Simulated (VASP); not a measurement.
# Ti2InC under strain, part 4 of 5

Aim: follow the pressure of Ti2InC through compression, expansion and shear. All runs use r2SCAN. Left out of this account: 1 further run (fields: a reference on another mesh). The start is a computed cell from the Materials Project.

VASP 6.6.1; r2SCAN; plane waves and PAW (Ti_sv, In_d, C).

Still holding for the runs below: Spin-orbit coupling is off here; with elements this heavy it splits and shifts levels by tenths of an eV or more.

So far, pressure (GPa): step 2 (bands, cell as listed) 0.0530; step 3 (cell volume +4.0 %) -5.65; step 4 (cell volume +8.0 %) -10.3; step 5 (bands, sheared, principal strains -2.9, +1.0, +1.9 %) 0.326.

### 6. Bands, volume times 0.96

The cell is compressed evenly, with fractional positions held.

File INCAR:

```
SYSTEM = Ti2InC
PREC = Accurate
ENCUT = 520
EDIFF = 1E-06
NELM = 100
ISMEAR = -1
SIGMA = 0.05
LREAL = .FALSE.
ALGO = Normal
METAGGA = R2SCAN
LASPH = .TRUE.
NBANDS = 62
LORBIT = 11
LWAVE = .FALSE.
LCHARG = .FALSE.
KPAR = 8
```

File POSCAR:

```
Ti2InC
1.0
    3.0932117762      0.0000000000      0.0000000000
   -1.5466058880      2.6787999775      0.0000000000
    0.0000000000      0.0000000000     13.9395369377
Ti In C
4 2 2
Direct
    0.6666666700      0.3333333300      0.5787604700
    0.6666666700      0.3333333300      0.9212395300
    0.3333333300      0.6666666700      0.0787604700
    0.3333333300      0.6666666700      0.4212395300
    0.6666666700      0.3333333300      0.2500000000
    0.3333333300      0.6666666700      0.7500000000
    0.0000000000      0.0000000000      0.5000000000
    0.0000000000      0.0000000000      0.0000000000
```

File KPOINTS:

```
Automatic mesh
0
Gamma
11 11 3
0 0 0
```

File KPOINTS_OPT:

```
Line mode
12
Line-mode
Reciprocal
  0.00000000   0.00000000   0.00000000 GAMMA
  0.50000000   0.00000000   0.00000000 M

  0.50000000   0.00000000   0.00000000 M
  0.33333333   0.33333333   0.00000000 K

  0.33333333   0.33333333   0.00000000 K
  0.00000000   0.00000000   0.00000000 GAMMA

  0.00000000   0.00000000   0.00000000 GAMMA
  0.00000000   0.00000000   0.50000000 A

  0.00000000   0.00000000   0.50000000 A
  0.50000000   0.00000000   0.50000000 L

  0.50000000   0.00000000   0.50000000 L
  0.33333333   0.33333333   0.50000000 H

  0.33333333   0.33333333   0.50000000 H
  0.00000000   0.00000000   0.50000000 A

  0.50000000   0.00000000   0.50000000 L
  0.50000000   0.00000000   0.00000000 M

  0.33333333   0.33333333   0.00000000 K
  0.33333333   0.33333333   0.50000000 H
```

The projector-augmented-wave data sets are Ti_sv, In_d and C (PBE family, release 64).

Launch:

```sh
$ mpirun -np 8 vasp_std
```

The program printed:

```text
[... set-up lines as in an earlier step ...]
 entering main loop
       N       E                     dE             d eps       ncg     rms          rms(c)
DAV:   1     0.108029643862E+04    0.10803E+04   -0.38393E+04  3974   0.184E+03
DAV:   2     0.441735920555E+02   -0.10361E+04   -0.98575E+03  3968   0.559E+02
DAV:   3    -0.130840656296E+03   -0.17501E+03   -0.16607E+03  4698   0.210E+02
DAV:   4    -0.155479816088E+03   -0.24639E+02   -0.24232E+02  6434   0.696E+01
DAV:   5    -0.157131840656E+03   -0.16520E+01   -0.16463E+01  6062   0.153E+01    0.342E+01
DAV:   6    -0.122078083592E+03    0.35054E+02   -0.57008E+01  5288   0.602E+01    0.855E+00
DAV:   7    -0.123005621598E+03   -0.92754E+00   -0.69936E+00  4836   0.130E+01    0.602E+00
DAV:   8    -0.123062128686E+03   -0.56507E-01   -0.67507E-01  6150   0.400E+00    0.285E+00
DAV:   9    -0.123092578670E+03   -0.30450E-01   -0.65107E-02  5530   0.134E+00    0.131E+00
DAV:  10    -0.123105944165E+03   -0.13365E-01   -0.38081E-02  5878   0.908E-01    0.244E-01
DAV:  11    -0.123106836895E+03   -0.89273E-03   -0.41771E-03  5804   0.331E-01    0.141E-01
DAV:  12    -0.123106893560E+03   -0.56664E-04   -0.59579E-04  6022   0.122E-01    0.639E-02
DAV:  13    -0.123106840914E+03    0.52646E-04   -0.75288E-05  4906   0.491E-02    0.203E-02
DAV:  14    -0.123106846661E+03   -0.57473E-05   -0.68157E-06  4980   0.162E-02    0.696E-03
DAV:  15    -0.123106847195E+03   -0.53354E-06   -0.14933E-06  3222   0.835E-03
   1 F= -.12310685E+03 E0= -.12309689E+03  d E =-.199132E-01
 Start KPOINTS_OPT (optional k-point list driver)
k-point batch [1-32\108]
       N       E                     dE             ncg
DAV:   1     0.880534906652E+04   -0.69266E+05     3968
DAV:   2    -0.238629331425E+05   -0.32668E+05     3968
DAV:   3    -0.291506264824E+05   -0.52877E+04     4528
DAV:   4    -0.299261931834E+05   -0.77557E+03     6136
DAV:   5    -0.299776611257E+05   -0.51468E+02     5910
DAV:   6    -0.299795630927E+05   -0.19020E+01     6120
DAV:   7    -0.299796259150E+05   -0.62822E-01     6012
DAV:   8    -0.299796286748E+05   -0.27598E-02     6034
DAV:   9    -0.299796288264E+05   -0.15158E-03     5398
DAV:  10    -0.299796288313E+05   -0.49734E-05     3936
DAV:  11    -0.299796288319E+05   -0.52822E-06     2826
[...]
k-point batch [97-108\108]
       N       E                     dE             ncg
DAV:   1     0.493003036630E+05   -0.39180E+05     1502
DAV:   2     0.373340085481E+05   -0.11966E+05     1488
DAV:   3     0.354028685705E+05   -0.19311E+04     1686
DAV:   4     0.351431545369E+05   -0.25971E+03     2304
DAV:   5     0.351215694809E+05   -0.21585E+02     2304
DAV:   6     0.351206527930E+05   -0.91669E+00     2376
DAV:   7     0.351206234718E+05   -0.29321E-01     2314
DAV:   8     0.351206222140E+05   -0.12578E-02     2336
DAV:   9     0.351206221603E+05   -0.53659E-04     2072
DAV:  10     0.351206221578E+05   -0.25571E-05     1616
DAV:  11     0.351206221575E+05   -0.24157E-06     1248
```

Wall time 3.3 min (8 MPI ranks of Intel Xeon 6975P-C (Granite Rapids), shared host); peak memory 4 GiB; 21 min of CPU time.

OUTCAR, selected parts (step 6):

```text
   ENCUT  =  520.0 eV  38.22 Ry    6.18 a.u.   5.75  5.75 25.92*2*pi/ulx,y,z

   NELECT =      82.0000    total number of electrons

 E-fermi :   9.4710

 k-point     1 :       0.0000    0.0000    0.0000
  band No.  band energies     occupation
    ...
     34       6.5294      2.00000
     35       6.5294      2.00000
     36       6.5461      2.00000
     37       6.5461      2.00000
     38       7.3891      2.00000
     39      10.2190      0.00000
     40      10.2485      0.00000
     41      10.2485      0.00000
     42      10.2492      0.00000
     43      10.2492      0.00000
    ...

  Total        5.0439510      5.0439510      5.2099018      0.0000000     -0.0000000     -0.0000000
  in kB       69.9653732     69.9653732     72.2673003      0.0000000     -0.0000000     -0.0000000
  external PRESSURE =      70.7326822 kB  Pullay stress =       0.0000000 kB

 POSITION                                       TOTAL-FORCE (eV/Angst)
 -----------------------------------------------------------------------------------
      1.54661      0.89293      8.06765        -0.000000      0.000000      0.405003
      1.54661      0.89293     12.84165         0.000000      0.000000     -0.405003
     -0.00000      1.78587      1.09788         0.000000      0.000000      0.405003
     -0.00000      1.78587      5.87188         0.000000      0.000000     -0.405003
      1.54661      0.89293      3.48488        -0.000000     -0.000000      0.000000
     -0.00000      1.78587     10.45465        -0.000000      0.000000      0.000000
      0.00000      0.00000      6.96977         0.000000      0.000000      0.000000
      0.00000      0.00000      0.00000         0.000000      0.000000      0.000000
 -----------------------------------------------------------------------------------
    total drift:                               -0.000022      0.000013     -0.000000

  FREE ENERGIE OF THE ION-ELECTRON SYSTEM (eV)
  ---------------------------------------------------
  free  energy   TOTEN  =      -123.1068471948 eV

  energy  without entropy=     -123.0869339929  energy(sigma->0) =     -123.09689059

[... 4 parts as in an earlier step ...]

[... 12 further parts left out ...]
```

This step gave:

| Quantity | Value |
| --- | --- |
| SCF cycles | 15 |
| irreducible k-points | 32 |
| symmetry operations | 24 |
| free energy (TOTEN) | -123.1068 eV |
| energy at zero smearing | -123.0969 eV |
| Fermi energy | 9.471 eV |
| pressure | 7.073 GPa |

Electronic bands along the path, in eV, zero at the Fermi level; # counts the bands kept:

| point | #11 | #12 | #13 | #14 | #15 | #16 | #17 | #18 |
| --- | --- | --- | --- | --- | --- | --- | --- | --- |
| Γ | 0.75 | 0.78 | 0.78 | 0.78 | 0.78 | 0.88 | 1.74 | 1.74 |
| 0.45 of the way | -0.38 | -0.36 | 0.45 | 0.74 | 1.06 | 1.22 | 1.30 | 1.55 |
| M | -1.47 | -1.39 | -1.06 | -1.05 | 1.97 | 2.19 | 2.24 | 2.50 |
| 0.45 of the way | -1.26 | -1.02 | -1.01 | -0.66 | 1.18 | 1.69 | 1.89 | 2.06 |
| K | -1.16 | -1.10 | -1.04 | -1.04 | -0.12 | 1.29 | 1.55 | 1.55 |
| 0.55 of the way | -0.53 | -0.39 | 0.29 | 0.57 | 0.68 | 1.20 | 1.34 | 2.00 |
| Γ | 0.75 | 0.78 | 0.78 | 0.78 | 0.78 | 0.88 | 1.74 | 1.74 |
| 0.45 of the way | 0.77 | 0.78 | 0.78 | 0.78 | 0.78 | 0.86 | 1.74 | 1.74 |
| A | 0.78 | 0.78 | 0.78 | 0.78 | 0.82 | 0.82 | 1.77 | 1.77 |
| 0.55 of the way | -0.68 | -0.68 | 0.31 | 0.31 | 1.43 | 1.43 | 1.43 | 1.43 |
| L | -1.43 | -1.43 | -1.05 | -1.05 | 2.11 | 2.11 | 2.32 | 2.32 |
| 0.55 of the way | -1.16 | -1.16 | -0.65 | -0.65 | 1.15 | 1.15 | 1.80 | 1.80 |
| H | -1.26 | -1.26 | -0.93 | -0.93 | 0.55 | 0.55 | 1.39 | 1.39 |
| 0.45 of the way | -0.63 | -0.63 | 0.20 | 0.20 | 0.81 | 0.81 | 1.85 | 1.85 |
| A | 0.78 | 0.78 | 0.78 | 0.78 | 0.82 | 0.82 | 1.77 | 1.77 |
| jump to L | -1.43 | -1.43 | -1.05 | -1.05 | 2.11 | 2.11 | 2.32 | 2.32 |
| 0.55 of the way | -1.46 | -1.40 | -1.06 | -1.05 | 2.00 | 2.21 | 2.22 | 2.45 |
| M | -1.47 | -1.39 | -1.06 | -1.05 | 1.97 | 2.19 | 2.24 | 2.50 |
| jump to K | -1.16 | -1.10 | -1.04 | -1.04 | -0.12 | 1.29 | 1.55 | 1.55 |
| 0.45 of the way | -1.21 | -1.21 | -0.98 | -0.98 | 0.06 | 1.06 | 1.47 | 1.47 |
| H | -1.26 | -1.26 | -0.93 | -0.93 | 0.55 | 0.55 | 1.39 | 1.39 |

Of the projections kept (Ti, In, C), the largest for each band there; the rest of the weight can lie on other orbitals:

| point | #11 | #12 | #13 | #14 | #15 | #16 | #17 | #18 |
| --- | --- | --- | --- | --- | --- | --- | --- | --- |
| Γ | Ti 0.97 | Ti 1.00 | Ti 1.00 | Ti 1.00 | Ti 1.00 | Ti 0.99 | Ti 0.99 | Ti 0.99 |
| M | Ti 0.97 | Ti 0.99 | Ti 0.67 | Ti 0.70 | Ti 0.89 | Ti 0.95 | Ti 0.91 | Ti 0.99 |
| K | In 0.69 | In 0.46 | Ti 0.78 | Ti 0.78 | Ti 0.96 | Ti 0.92 | Ti 0.78 | Ti 0.78 |
| Γ | Ti 0.97 | Ti 1.00 | Ti 1.00 | Ti 1.00 | Ti 1.00 | Ti 0.99 | Ti 0.99 | Ti 0.99 |
| A | Ti 1.00 | Ti 1.00 | Ti 1.00 | Ti 1.00 | Ti 0.99 | Ti 0.99 | Ti 0.99 | Ti 0.99 |
| L | Ti 0.97 | Ti 0.97 | Ti 0.69 | Ti 0.69 | Ti 0.90 | Ti 0.90 | Ti 0.96 | Ti 0.96 |

Force by atom:

| atom | x (eV/Å) | y (eV/Å) | z (eV/Å) | size |
| --- | --- | --- | --- | --- |
| Ti1 | 0.000 | 0.000 | 0.405 | 0.405 |
| Ti2 | 0.000 | 0.000 | -0.405 | 0.405 |
| Ti3 | 0.000 | 0.000 | 0.405 | 0.405 |
| Ti4 | 0.000 | 0.000 | -0.405 | 0.405 |
| In5 | 0.000 | 0.000 | 0.000 | 0.000 |
| In6 | 0.000 | 0.000 | 0.000 | 0.000 |
| C7 | 0.000 | 0.000 | 0.000 | 0.000 |
| C8 | 0.000 | 0.000 | 0.000 | 0.000 |

 The pressure is 7.07 GPa.

For the pressure, step 2 gave 0.0530 GPa; this run, with cell volume -4.0 %, gives 7.07 GPa.

### 7. Bands, volume times 0.92

The cell is scaled evenly once more. A prediction first. A parabola through the 4 pressures of evenly scaled cells so far, P = 0.07 -158.7 t +312 t² GPa with t = ln(V/V₁) and V₁ the volume at scale 1, gives 15.47 GPa at t = -0.0834.

INCAR is that of step 6.

Changes to POSCAR since step 6:

```diff
@@ -2,5 +2,5 @@
 1.0
-    3.0932117762      0.0000000000      0.0000000000
-   -1.5466058880      2.6787999775      0.0000000000
-    0.0000000000      0.0000000000     13.9395369377
+    3.0496396092      0.0000000000      0.0000000000
+   -1.5248198046      2.6410653740      0.0000000000
+    0.0000000000      0.0000000000     13.7431792762
 Ti In C
```

KPOINTS is that of step 6.

KPOINTS_OPT is that of step 6.

Launch:

```sh
$ mpirun -np 8 vasp_std
```

The program printed:

```text
[... set-up lines as in an earlier step ...]
 entering main loop
       N       E                     dE             d eps       ncg     rms          rms(c)
DAV:   1     0.108307263453E+04    0.10831E+04   -0.38148E+04  3976   0.186E+03
DAV:   2     0.426144683206E+02   -0.10405E+04   -0.99132E+03  3968   0.557E+02
DAV:   3    -0.131119957307E+03   -0.17373E+03   -0.16470E+03  4760   0.210E+02
DAV:   4    -0.155193235598E+03   -0.24073E+02   -0.23680E+02  6400   0.688E+01
DAV:   5    -0.156812497210E+03   -0.16193E+01   -0.16137E+01  5994   0.151E+01    0.362E+01
DAV:   6    -0.121663730746E+03    0.35149E+02   -0.55467E+01  5230   0.609E+01    0.891E+00
DAV:   7    -0.122649292093E+03   -0.98556E+00   -0.69294E+00  4864   0.128E+01    0.632E+00
DAV:   8    -0.122717201194E+03   -0.67909E-01   -0.64196E-01  6280   0.377E+00    0.309E+00
DAV:   9    -0.122750576522E+03   -0.33375E-01   -0.62914E-02  5502   0.133E+00    0.139E+00
DAV:  10    -0.122764555178E+03   -0.13979E-01   -0.40964E-02  5998   0.930E-01    0.224E-01
DAV:  11    -0.122765392040E+03   -0.83686E-03   -0.39688E-03  5926   0.313E-01    0.145E-01
DAV:  12    -0.122765445543E+03   -0.53504E-04   -0.59068E-04  5910   0.123E-01    0.708E-02
DAV:  13    -0.122765386288E+03    0.59255E-04   -0.77220E-05  5070   0.512E-02    0.212E-02
DAV:  14    -0.122765393463E+03   -0.71746E-05   -0.81291E-06  5054   0.190E-02    0.538E-03
DAV:  15    -0.122765393552E+03   -0.88614E-07   -0.13584E-06  3118   0.809E-03
   1 F= -.12276539E+03 E0= -.12275596E+03  d E =-.188751E-01
 Start KPOINTS_OPT (optional k-point list driver)
k-point batch [1-32\108]
       N       E                     dE             ncg
DAV:   1     0.103457240674E+05   -0.68469E+05     3984
DAV:   2    -0.223967034170E+05   -0.32742E+05     3968
DAV:   3    -0.277706785922E+05   -0.53740E+04     4582
DAV:   4    -0.285563142380E+05   -0.78564E+03     6080
DAV:   5    -0.286078007586E+05   -0.51487E+02     5962
DAV:   6    -0.286097125492E+05   -0.19118E+01     6024
DAV:   7    -0.286097773182E+05   -0.64769E-01     6098
DAV:   8    -0.286097800167E+05   -0.26984E-02     5958
DAV:   9    -0.286097801545E+05   -0.13778E-03     5538
DAV:  10    -0.286097801594E+05   -0.49516E-05     3948
DAV:  11    -0.286097801599E+05   -0.49659E-06     2854
[...]
k-point batch [97-108\108]
       N       E                     dE             ncg
DAV:   1     0.506350943311E+05   -0.38904E+05     1506
DAV:   2     0.385979688112E+05   -0.12037E+05     1494
DAV:   3     0.366329753337E+05   -0.19650E+04     1678
DAV:   4     0.363640669463E+05   -0.26891E+03     2288
DAV:   5     0.363429362791E+05   -0.21131E+02     2296
DAV:   6     0.363420600809E+05   -0.87620E+00     2304
DAV:   7     0.363420325804E+05   -0.27500E-01     2312
DAV:   8     0.363420313931E+05   -0.11873E-02     2282
DAV:   9     0.363420313418E+05   -0.51281E-04     2024
DAV:  10     0.363420313398E+05   -0.20870E-05     1594
DAV:  11     0.363420313395E+05   -0.21800E-06     1128
```

Wall time 3.3 min (8 MPI ranks); peak memory 4 GiB.

From OUTCAR (step 7):

```text
   ENCUT  =  520.0 eV  38.22 Ry    6.18 a.u.   5.67  5.67 25.55*2*pi/ulx,y,z

   NELECT =      82.0000    total number of electrons

 E-fermi :   9.9822

 k-point     1 :       0.0000    0.0000    0.0000
  band No.  band energies     occupation
    ...
     34       6.9323      2.00000
     35       6.9323      2.00000
     36       6.9509      2.00000
     37       6.9509      2.00000
     38       7.8224      2.00000
     39      10.7786      0.00000
     40      10.7955      0.00000
     41      10.7955      0.00000
     42      10.7971      0.00000
     43      10.7971      0.00000
    ...

  Total       10.7892936     10.7892936     10.9964951      0.0000000      0.0000000      0.0000000
  in kB      156.1668000    156.1668000    159.1658836      0.0000000      0.0000000      0.0000000
  external PRESSURE =     157.1664945 kB  Pullay stress =       0.0000000 kB

 POSITION                                       TOTAL-FORCE (eV/Angst)
 -----------------------------------------------------------------------------------
      1.52482      0.88036      7.95401         0.000000     -0.000000      0.865139
      1.52482      0.88036     12.66076         0.000000     -0.000000     -0.865139
     -0.00000      1.76071      1.08242        -0.000000      0.000000      0.865139
     -0.00000      1.76071      5.78917        -0.000000      0.000000     -0.865139
      1.52482      0.88036      3.43579        -0.000000     -0.000000      0.000000
     -0.00000      1.76071     10.30738        -0.000000      0.000000      0.000000
      0.00000      0.00000      6.87159         0.000000      0.000000      0.000000
      0.00000      0.00000      0.00000         0.000000      0.000000      0.000000
 -----------------------------------------------------------------------------------
    total drift:                               -0.000022      0.000013     -0.000000

  FREE ENERGIE OF THE ION-ELECTRON SYSTEM (eV)
  ---------------------------------------------------
  free  energy   TOTEN  =      -122.7653935517 eV

  energy  without entropy=     -122.7465184870  energy(sigma->0) =     -122.75595602

[... 4 parts as in an earlier step ...]

[... 12 further parts left out ...]
```

Numbers from this step:

```yaml
free_energy_toten: -122.7654 eV
energy_at_zero_smearing: -122.7560 eV
fermi_energy: 9.982 eV
pressure: 15.72 GPa
```

Electronic bands along the path, in eV, zero at the Fermi level; # counts the bands kept:

| point | #11 | #12 | #13 | #14 | #15 | #16 | #17 | #18 |
| --- | --- | --- | --- | --- | --- | --- | --- | --- |
| Γ | 0.80 | 0.81 | 0.81 | 0.81 | 0.81 | 0.92 | 1.84 | 1.84 |
| 0.55 of the way | -0.74 | -0.70 | 0.21 | 0.49 | 1.29 | 1.45 | 1.58 | 1.70 |
| M | -1.54 | -1.47 | -1.09 | -1.08 | 2.09 | 2.31 | 2.38 | 2.66 |
| 0.55 of the way | -1.25 | -1.03 | -0.96 | -0.56 | 0.90 | 1.63 | 1.99 | 2.00 |
| K | -1.17 | -1.16 | -1.07 | -1.07 | -0.14 | 1.35 | 1.66 | 1.66 |
| 0.55 of the way | -0.56 | -0.43 | 0.30 | 0.60 | 0.72 | 1.27 | 1.42 | 2.12 |
| Γ | 0.80 | 0.81 | 0.81 | 0.81 | 0.81 | 0.92 | 1.84 | 1.84 |
| 0.45 of the way | 0.81 | 0.81 | 0.81 | 0.81 | 0.81 | 0.91 | 1.85 | 1.85 |
| A | 0.81 | 0.81 | 0.81 | 0.81 | 0.86 | 0.86 | 1.88 | 1.88 |
| 0.55 of the way | -0.72 | -0.72 | 0.33 | 0.33 | 1.51 | 1.51 | 1.51 | 1.51 |
| L | -1.50 | -1.50 | -1.08 | -1.08 | 2.24 | 2.24 | 2.46 | 2.46 |
| 0.45 of the way | -1.24 | -1.24 | -0.79 | -0.79 | 1.46 | 1.46 | 2.04 | 2.04 |
| H | -1.29 | -1.29 | -0.94 | -0.94 | 0.56 | 0.56 | 1.49 | 1.49 |
| 0.55 of the way | -0.50 | -0.50 | 0.44 | 0.44 | 0.93 | 0.93 | 1.81 | 1.81 |
| A | 0.81 | 0.81 | 0.81 | 0.81 | 0.86 | 0.86 | 1.88 | 1.88 |
| jump to L | -1.50 | -1.50 | -1.08 | -1.08 | 2.24 | 2.24 | 2.46 | 2.46 |
| 0.55 of the way | -1.53 | -1.47 | -1.09 | -1.08 | 2.13 | 2.35 | 2.35 | 2.60 |
| M | -1.54 | -1.47 | -1.09 | -1.08 | 2.09 | 2.31 | 2.38 | 2.66 |
| jump to K | -1.17 | -1.16 | -1.07 | -1.07 | -0.14 | 1.35 | 1.66 | 1.66 |
| 0.45 of the way | -1.24 | -1.24 | -1.00 | -1.00 | 0.06 | 1.11 | 1.58 | 1.58 |
| H | -1.29 | -1.29 | -0.94 | -0.94 | 0.56 | 0.56 | 1.49 | 1.49 |

Of the projections kept (Ti, In, C), the largest for each band there; the rest of the weight can lie on other orbitals:

| point | #11 | #12 | #13 | #14 | #15 | #16 | #17 | #18 |
| --- | --- | --- | --- | --- | --- | --- | --- | --- |
| Γ | Ti 0.97 | Ti 1.00 | Ti 1.00 | Ti 1.00 | Ti 1.00 | Ti 0.99 | Ti 0.99 | Ti 0.99 |
| M | Ti 0.98 | Ti 0.98 | Ti 0.66 | Ti 0.67 | Ti 0.88 | Ti 0.94 | Ti 0.90 | Ti 0.99 |
| K | In 0.70 | In 0.47 | Ti 0.77 | Ti 0.77 | Ti 0.95 | Ti 0.91 | Ti 0.77 | Ti 0.77 |
| Γ | Ti 0.97 | Ti 1.00 | Ti 1.00 | Ti 1.00 | Ti 1.00 | Ti 0.99 | Ti 0.99 | Ti 0.99 |
| A | Ti 1.00 | Ti 1.00 | Ti 1.00 | Ti 1.00 | Ti 0.98 | Ti 0.98 | Ti 0.99 | Ti 0.99 |
| L | Ti 0.98 | Ti 0.98 | Ti 0.67 | Ti 0.67 | Ti 0.89 | Ti 0.89 | Ti 0.96 | Ti 0.96 |

Force by atom:

| atom | x (eV/Å) | y (eV/Å) | z (eV/Å) | size |
| --- | --- | --- | --- | --- |
| Ti1 | 0.000 | 0.000 | 0.865 | 0.865 |
| Ti2 | 0.000 | 0.000 | -0.865 | 0.865 |
| Ti3 | 0.000 | 0.000 | 0.865 | 0.865 |
| Ti4 | 0.000 | 0.000 | -0.865 | 0.865 |
| In5 | 0.000 | 0.000 | 0.000 | 0.000 |
| In6 | 0.000 | 0.000 | 0.000 | 0.000 |
| C7 | 0.000 | 0.000 | 0.000 | 0.000 |
| C8 | 0.000 | 0.000 | 0.000 | 0.000 |

 The pressure is 15.72 GPa. The parabola predicted 15.47 GPa, -0.24 GPa off.

(Part 4 of 5 ends here.)

[Lines on the potential files, build, host, timing and source positions are cut from VASP's logs without a mark.]

[Logs are printed without paths, hosts, clocks, repeated set-up lines and the standing remarks that a program may print on its own settings, such as how far it seeks lower states.]

[Hosts, paths, dates, database ids (printed as entryN), source tags and the programs' standing remarks are cut or masked in the printed files.]

[A measured line is paired with the nearest computed mode of its activity, which favours agreement.]

[In band tables of VASP the shares of atoms and orbitals are scaled to a sum of 1 inside the atoms' spheres.]
